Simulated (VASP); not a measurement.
# YSi2Ru2 (rvv) (I4/mmm) in VASP: further runs

Runs on YSi2Ru2 (rvv). Level: r2SCAN+rVV10. Tasks: single point, relaxation of cell and atoms.

All numbers are computed with VASP 6.6.1; they aren't measurements. Logs are shortened: lines on timing, memory, paths and dates and some standing lists are left out, and cuts for length are marked.

**1. The cell of the first run**

It takes space group I4/mmm (No. 139, tetragonal). The conventional cell has a = 4.152 Å, b = 4.152 Å, c = 9.513 Å, α = 90.00°, β = 90.00°, γ = 90.00°. Y (site symmetry 4/mmm) has 8 Ru at 3.16 Å and 10 Si at 3.19 to 3.50 Å and 4 Y at 4.15 Å within 4.2 Å. Si (site symmetry 4mm) has 4 Ru at 2.36 Å and 1 Si at 2.52 Å within 3.1 Å. Within 3.1 Å of Ru (site symmetry -4m2) lie 4 Si at 2.36 Å and 4 Ru at 2.94 Å.

**2. Single point, r2SCAN+rVV10**

The input, POSCAR:

```
YSi2Ru2
1.0
   -2.0761397133      2.0761397133      4.7566905744
    2.0761397133     -2.0761397133      4.7566905744
    2.0761397133      2.0761397133     -4.7566905744
Y Si Ru
1 2 2
Direct
    0.0000000000      0.0000000000      0.0000000000
    0.3675944391      0.3675944391      0.0000000000
    0.6324055609      0.6324055609      0.0000000000
    0.7500000000      0.2500000000      0.5000000000
    0.2500000000      0.7500000000      0.5000000000
```

The input, INCAR.step1:

```
SYSTEM = YSi2Ru2
ALGO     = Normal         ! electronic algorithm
EDIFF    = 1E-4           ! SCF threshold, eV
ENCUT    = 520            ! plane-wave cutoff, eV
GGA      = PE             ! functional
ISMEAR   = 0              ! smearing method
LASPH    = .TRUE.         ! aspherical terms in the spheres
LCHARG   = .FALSE.        ! write CHGCAR
LREAL    = .FALSE.        ! projectors in reciprocal space
LWAVE    = .TRUE.         ! write WAVECAR
NBANDS   = 32             ! bands
NELM     = 100            ! most SCF steps
PREC     = Accurate       ! precision mode
SIGMA    = 0.1            ! smearing width, eV
```

The input, INCAR.step2:

```
SYSTEM = YSi2Ru2
ALGO     = Normal         ! electronic algorithm
BPARAM   = 11.95        
CPARAM   = 0.0093       
EDIFF    = 1E-6           ! SCF threshold, eV
ENCUT    = 520            ! plane-wave cutoff, eV
ISIF     = 2              ! what is computed and relaxed
ISMEAR   = 0              ! smearing method
ISTART   = 1            
IVDW_NL  = 2            
LASPH    = .TRUE.         ! aspherical terms in the spheres
LCHARG   = .TRUE.         ! write CHGCAR
LELF     = .TRUE.         ! ELF
LMIXTAU  = .TRUE.       
LREAL    = .FALSE.        ! projectors in reciprocal space
LUSE_VDW = .TRUE.       
LVHAR    = .TRUE.       
LWAVE    = .FALSE.        ! write WAVECAR
METAGGA  = R2SCAN         ! meta-GGA
NBANDS   = 32             ! bands
NELM     = 100            ! most SCF steps
PREC     = Accurate       ! precision mode
SIGMA    = 0.1            ! smearing width, eV
```

The input, KPOINTS:

```
k-points
0
G
  6 6 6
  0 0 0
```

Potentials or basis: VASP PAW PBE potentials, release 64 (Y_sv, Si, Ru_pv).

On the command line:

```bash
cat potpaw_PBE.64/Y_sv/POTCAR potpaw_PBE.64/Si/POTCAR potpaw_PBE.64/Ru_pv/POTCAR > POTCAR
cp INCAR.step1 INCAR
mpirun -np 1 vasp_std > vasp.out
cp INCAR.step2 INCAR
mpirun -np 1 vasp_std > vasp.out
```

OUTCAR:

```text
SYSTEM = YSi2Ru2
   BPARAM = 11.95
   EDIFF = 1E-6
   ENCUT = 520
   ISIF = 2
   ISMEAR = 0
   ISTART = 1
   IVDW_NL = 2
   LASPH = .TRUE.
   LREAL = .FALSE.
   METAGGA = R2SCAN
   NELM = 100
   PREC = Accurate

 ion  position               nearest neighbor table
   1  0.000  0.000  0.000-   4 3.16   5 3.16   4 3.16   5 3.16   4 3.16   5 3.16   4 3.16   5 3.16
                             3 3.19   3 3.19   2 3.19   2 3.19   3 3.19   2 3.19   3 3.19   2 3.19
   2  0.368  0.368  0.000-   4 2.36   5 2.36   5 2.36   4 2.36   3 2.52   1 3.19   1 3.19   1 3.19
                             1 3.19   1 3.50
   3  0.632  0.632  0.000-   5 2.36   4 2.36   4 2.36   5 2.36   2 2.52   1 3.19   1 3.19   1 3.19
                             1 3.19   1 3.50
   4  0.750  0.250  0.500-   2 2.36   3 2.36   2 2.36   3 2.36   5 2.94   5 2.94   5 2.94   5 2.94
                             1 3.16   1 3.16   1 3.16   1 3.16
   5  0.250  0.750  0.500-   2 2.36   3 2.36   2 2.36   3 2.36   4 2.94   4 2.94   4 2.94   4 2.94
                             1 3.16   1 3.16   1 3.16   1 3.16

  LATTYP: Found a body centered tetragonal cell.
 ALAT       =     4.1522794266
 C/A-ratio  =     2.2911225790

  Lattice vectors:

 A1 = (  -2.0761397133,   2.0761397133,   4.7566905744)
 A2 = (   2.0761397133,  -2.0761397133,   4.7566905744)
 A3 = (   2.0761397133,   2.0761397133,  -4.7566905744)

Analysis of symmetry for initial positions (statically):
=====================================================================
 Subroutine PRICEL returns:
 Original cell was already a primitive cell.

 Routine SETGRP: Setting up the symmetry group for a
 body centered tetragonal supercell.

 Subroutine GETGRP returns: Found 16 space group operations
 (whereof 16 operations were pure point group operations)
 out of a pool of 16 trial point group operations.

The static configuration has the point symmetry D_4h.

Analysis of symmetry for dynamics (positions and initial velocities):
=====================================================================
 Subroutine PRICEL returns:
 Original cell was already a primitive cell.

 Routine SETGRP: Setting up the symmetry group for a
 body centered tetragonal supercell.

 Subroutine GETGRP returns: Found 16 space group operations
 (whereof 16 operations were pure point group operations)
 out of a pool of 16 trial point group operations.

The dynamic configuration has the point symmetry D_4h.

 Subroutine INISYM returns: Found 16 space group operations
 (whereof 16 operations are pure point group operations),
 and found     1 'primitive' translations

----------------------------------------------------------------------------------------

                                     Primitive cell

  volume of cell :      82.0121

  direct lattice vectors                    reciprocal lattice vectors
    -2.076139713  2.076139713  4.756690574     0.000000000  0.240831576  0.105115099
     2.076139713 -2.076139713  4.756690574     0.240831576  0.000000000  0.105115099
     2.076139713  2.076139713 -4.756690574     0.240831576  0.240831576  0.000000000

  length of vectors
     5.589885280  5.589885280  5.589885280     0.262771825  0.262771825  0.340587282

  position of ions in fractional coordinates (direct lattice)
     0.000000000  0.000000000  0.000000000
     0.367594439  0.367594439  0.000000000
     0.632405561  0.632405561  0.000000000
     0.750000000  0.250000000  0.500000000
     0.250000000  0.750000000  0.500000000

  ion indices of the primitive-cell ions
   primitive index   ion index
                 1           1
                 2           2
                 3           3
                 4           4
                 5           5

----------------------------------------------------------------------------------------

 KPOINTS: k-points

Automatic generation of k-mesh.
 Grid dimensions read from file:
 generate k-points for:    6    6    6

 Generating k-lattice:

  Cartesian coordinates                     Fractional coordinates (reciprocal lattice)
     0.000000000  0.040138596  0.017519183     0.166666667  0.000000000  0.000000000
     0.040138596  0.000000000  0.017519183     0.000000000  0.166666667  0.000000000
     0.040138596  0.040138596  0.000000000     0.000000000  0.000000000  0.166666667

  Length of vectors
     0.043795304  0.043795304  0.056764547

  Shift w.r.t. Gamma in fractional coordinates (k-lattice)
     0.000000000  0.000000000  0.000000000

 Subroutine IBZKPT returns following result:
 ===========================================

 Found     30 irreducible k-points:

 Following reciprocal coordinates:
            Coordinates               Weight
  0.000000  0.000000  0.000000      1.000000
  0.166667  0.000000 -0.000000      8.000000
  0.333333  0.000000 -0.000000      8.000000
  0.500000 -0.000000  0.000000      4.000000
  0.166667  0.166667 -0.000000      8.000000
  0.333333  0.166667  0.000000     16.000000
[... 16 lines left out ...]
 -0.333333 -0.333333  0.166667      8.000000
 -0.166667 -0.333333  0.166667      8.000000
 [... further k-points ...]
   k-points           NKPTS =     30   k-points in BZ     NKDIM =     30   number of bands    NBANDS=     32
   number of dos      NEDOS =    301   number of ions     NIONS =      5
   total plane-waves  NPLWV =  74088
   dimension x,y,z NGX =    42 NGY =   42 NGZ =   42
   dimension x,y,z NGXF=    84 NGYF=   84 NGZF=   84
   ions per type =               1   2   2
   NGX,Y,Z   is equivalent  to a cutoff of  12.49, 12.49, 12.49 a.u.
   NGXF,Y,Z  is equivalent  to a cutoff of  24.98, 24.98, 24.98 a.u.
 SYSTEM =  YSi2Ru2
   PREC   = accura    normal or accurate (medium, high low for compatibility)
   ISTART =      1    job   : 0-new  1-cont  2-samecut
   ICHARG =      0    charge: 1-file 2-atom 10-const
   ISPIN  =      1    spin polarized calculation?
   LNONCOLLINEAR =      F non collinear calculations
   LSORBIT =      F    spin-orbit coupling
   LASPH  =      T    aspherical Exc in radial PAW
   ENCUT  =  520.0 eV  38.22 Ry    6.18 a.u.  10.39 10.39 10.39*2*pi/ulx,y,z
   NELM   =    100;   NELMIN=  2; NELMDL=  0     # of ELM steps
   EDIFF  = 0.1E-05   stopping-criterion for ELM
   LREAL  =      F    real-space projection
   EDIFFG = 0.1E-04   stopping-criterion for IOM
   NSW    =      0    number of steps for IOM
   IBRION =     -1    ionic relax: 0-MD 1-quasi-New 2-CG
   NFREE  =      0    steps in history (QN), initial steepest desc. (CG)
   ISIF   =      2    stress and relaxation
   ISYM   =      2    0-nonsym 1-usesym 2-fastsym
   POTIM  = 0.5000    time-step for ionic-motion
   TEBEG  =    0.0;   TEEND  =   0.0 temperature during run
   PSTRESS=    0.0 pullay stress
   NELECT =      47.0000    total number of electrons
   NUPDOWN=      -1.0000    fix difference up-down
   EMIN   =  10.00;   EMAX   =-10.00  energy-range for DOS
   EFERMI =   0.00;   METHOD = LEGACY
   ISMEAR =     0;   SIGMA  =   0.10  broadening in eV -4-tet -1-fermi 0-gaus
   EFERMI_NEDOS =   21; number of points for ismear=-14 and -15
   IALGO  =     38    algorithm
   IMIX   =      4    mixing-type and parameters
     AMIX     =   0.40;   BMIX     =  1.00
     AMIX_MAG =   1.60;   BMIX_MAG =  1.00
  volume/ion in A,a.u.               =      16.40       110.69
  Fermi-wavevector in a.u.,A,eV,Ry     =   1.359820  2.569687 25.158676  1.849111
  Thomas-Fermi vector in A             =   2.486535
   LORBIT       =      0    0 simple, 1 ext, 2 COOP (PROOUT), +10 PAW based schemes
   METAGGA = R2SCAN    functional components
   LHFCALC =     F    Hartree Fock is set to
   AEXX    =    0.0000 exact exchange contribution
   IVDW_NL    =     2    kernel type
   BPARAM     =11.9500
   IVDW    =     0    specifies the selected vdW correction
   LEPSILON=     F    determine dielectric tensor
   LRPA    =     F    only Hartree local field effects (RPA)
 non-spin polarized calculation
 Gauss-broadening in eV      SIGMA  =   0.10
  energy-cutoff  :      520.00
  volume of cell :       82.01
 maximum number of plane-waves:      2230
 NGX is ok and might be reduce to    42
   NGX = 21   NGY = 21   NGZ = 21

 number of electron      47.0000006 magnetization

 Free energy of the ion-electron system (eV)
  ---------------------------------------------------
  ext. energy  EPLUGINS =         0.00000000
  ---------------------------------------------------
  free energy    TOTEN  =       -92.71626776 eV

  energy without entropy =      -92.71084390  energy(sigma->0) =      -92.71355583

 E-fermi :   8.6030     XC(G=0): -12.6620

 val. band max:        8.5930735812   @ k =  -0.1667   0.1667   0.0000
 cond. band min:       8.6625812125   @ k =   0.3333   0.3333  -0.0000
 fundamental gap:      0.0695076313
 Fermi energy:         8.6029960735

 k-point     1 :       0.0000    0.0000    0.0000
  band No.  band energies     occupation
      1     -35.3135      2.00000
      2     -35.0669      2.00000
      3     -35.0669      2.00000
      4     -34.8224      2.00000
      5     -34.8224      2.00000
      6     -34.8205      2.00000
[... 24 lines left out ...]
     31      14.2619      0.00000
     32      15.1838      0.00000

 k-point     2 :       0.1667    0.0000   -0.0000
  band No.  band energies     occupation
      1     -35.3156      2.00000
      2     -35.0523      2.00000
      3     -35.0507      2.00000
      4     -34.8396      2.00000
      5     -34.8390      2.00000
      6     -34.8144      2.00000
[... 24 lines left out ...]
     31      14.1688      0.00000
     32      14.9084      0.00000
[... 733 lines left out ...]
     31      14.1913      0.00000
     32      14.7336      0.00000

 k-point    24 :      -0.1667   -0.3333    0.1667
  band No.  band energies     occupation
      1     -35.3255      2.00000
      2     -35.0515      2.00000
      3     -35.0508      2.00000
      4     -34.8403      2.00000
      5     -34.8390      2.00000
      6     -34.8040      2.00000
[... 24 lines left out ...]
     31      14.0755      0.00000
     32      14.2500      0.00000

 [... further k-points ...]

------------------------ aborting loop because EDIFF is reached ----------------------------------------

  FORCE on cell =-STRESS in cart. coord.  units (eV):
  Direction    XX          YY          ZZ          XY          YZ          ZX
  --------------------------------------------------------------------------------------
  -------------------------------------------------------------------------------------
  Total        0.3618820      0.3618820      0.1727940      0.0000000      0.0000000      0.0000000
  in kB        7.0696760      7.0696760      3.3756800      0.0000000      0.0000000      0.0000000
  external PRESSURE =       5.8383440 kB  Pullay stress =       0.0000000 kB

 VOLUME and BASIS-vectors are now :
 -----------------------------------------------------------------------------
  energy-cutoff  :      520.00
  volume of cell :       82.01
      direct lattice vectors                 reciprocal lattice vectors
    -2.076139713  2.076139713  4.756690574     0.000000000  0.240831576  0.105115099
     2.076139713 -2.076139713  4.756690574     0.240831576  0.000000000  0.105115099
     2.076139713  2.076139713 -4.756690574     0.240831576  0.240831576  0.000000000

 POSITION                                       TOTAL-FORCE (eV/Angst)
 -----------------------------------------------------------------------------------
      0.00000      0.00000      0.00000        -0.000000     -0.000000     -0.000000
      0.00000      0.00000      3.49707         0.000000      0.000000      0.072657
      0.00000      0.00000      6.01632         0.000000      0.000000     -0.072657
      0.00000      2.07614      2.37835        -0.000000     -0.000000     -0.000000
      2.07614      0.00000      2.37835        -0.000000     -0.000000     -0.000000
 -----------------------------------------------------------------------------------
    total drift:                               -0.000000     -0.000000      0.000000

  FREE ENERGIE OF THE ION-ELECTRON SYSTEM (eV)
  ---------------------------------------------------
  free  energy   TOTEN  =       -92.7162677646 eV

  energy  without entropy=      -92.7108438960  energy(sigma->0) =      -92.71355583
```

Run time: 5 min. Hardware: 1 thread of AMD EPYC 9R45 (Zen 5), shared host; peak memory 0.56 GiB.

What came out:

```
Free energy   : -92.7163 eV
Pressure      : 0.6 GPa
Largest force : 0.073 eV/Å
```

Forces in eV/Å, atoms in the order of the input:
```
Y    0.000  0.000  0.000
Si   0.000  0.000  0.073
Si   0.000  0.000 -0.073
Ru   0.000  0.000  0.000
Ru   0.000  0.000  0.000
```

Caveat: the PAW data sets were made with another functional, which shifts forces and pressure a little.

(Part 1 of 2 ends here.)
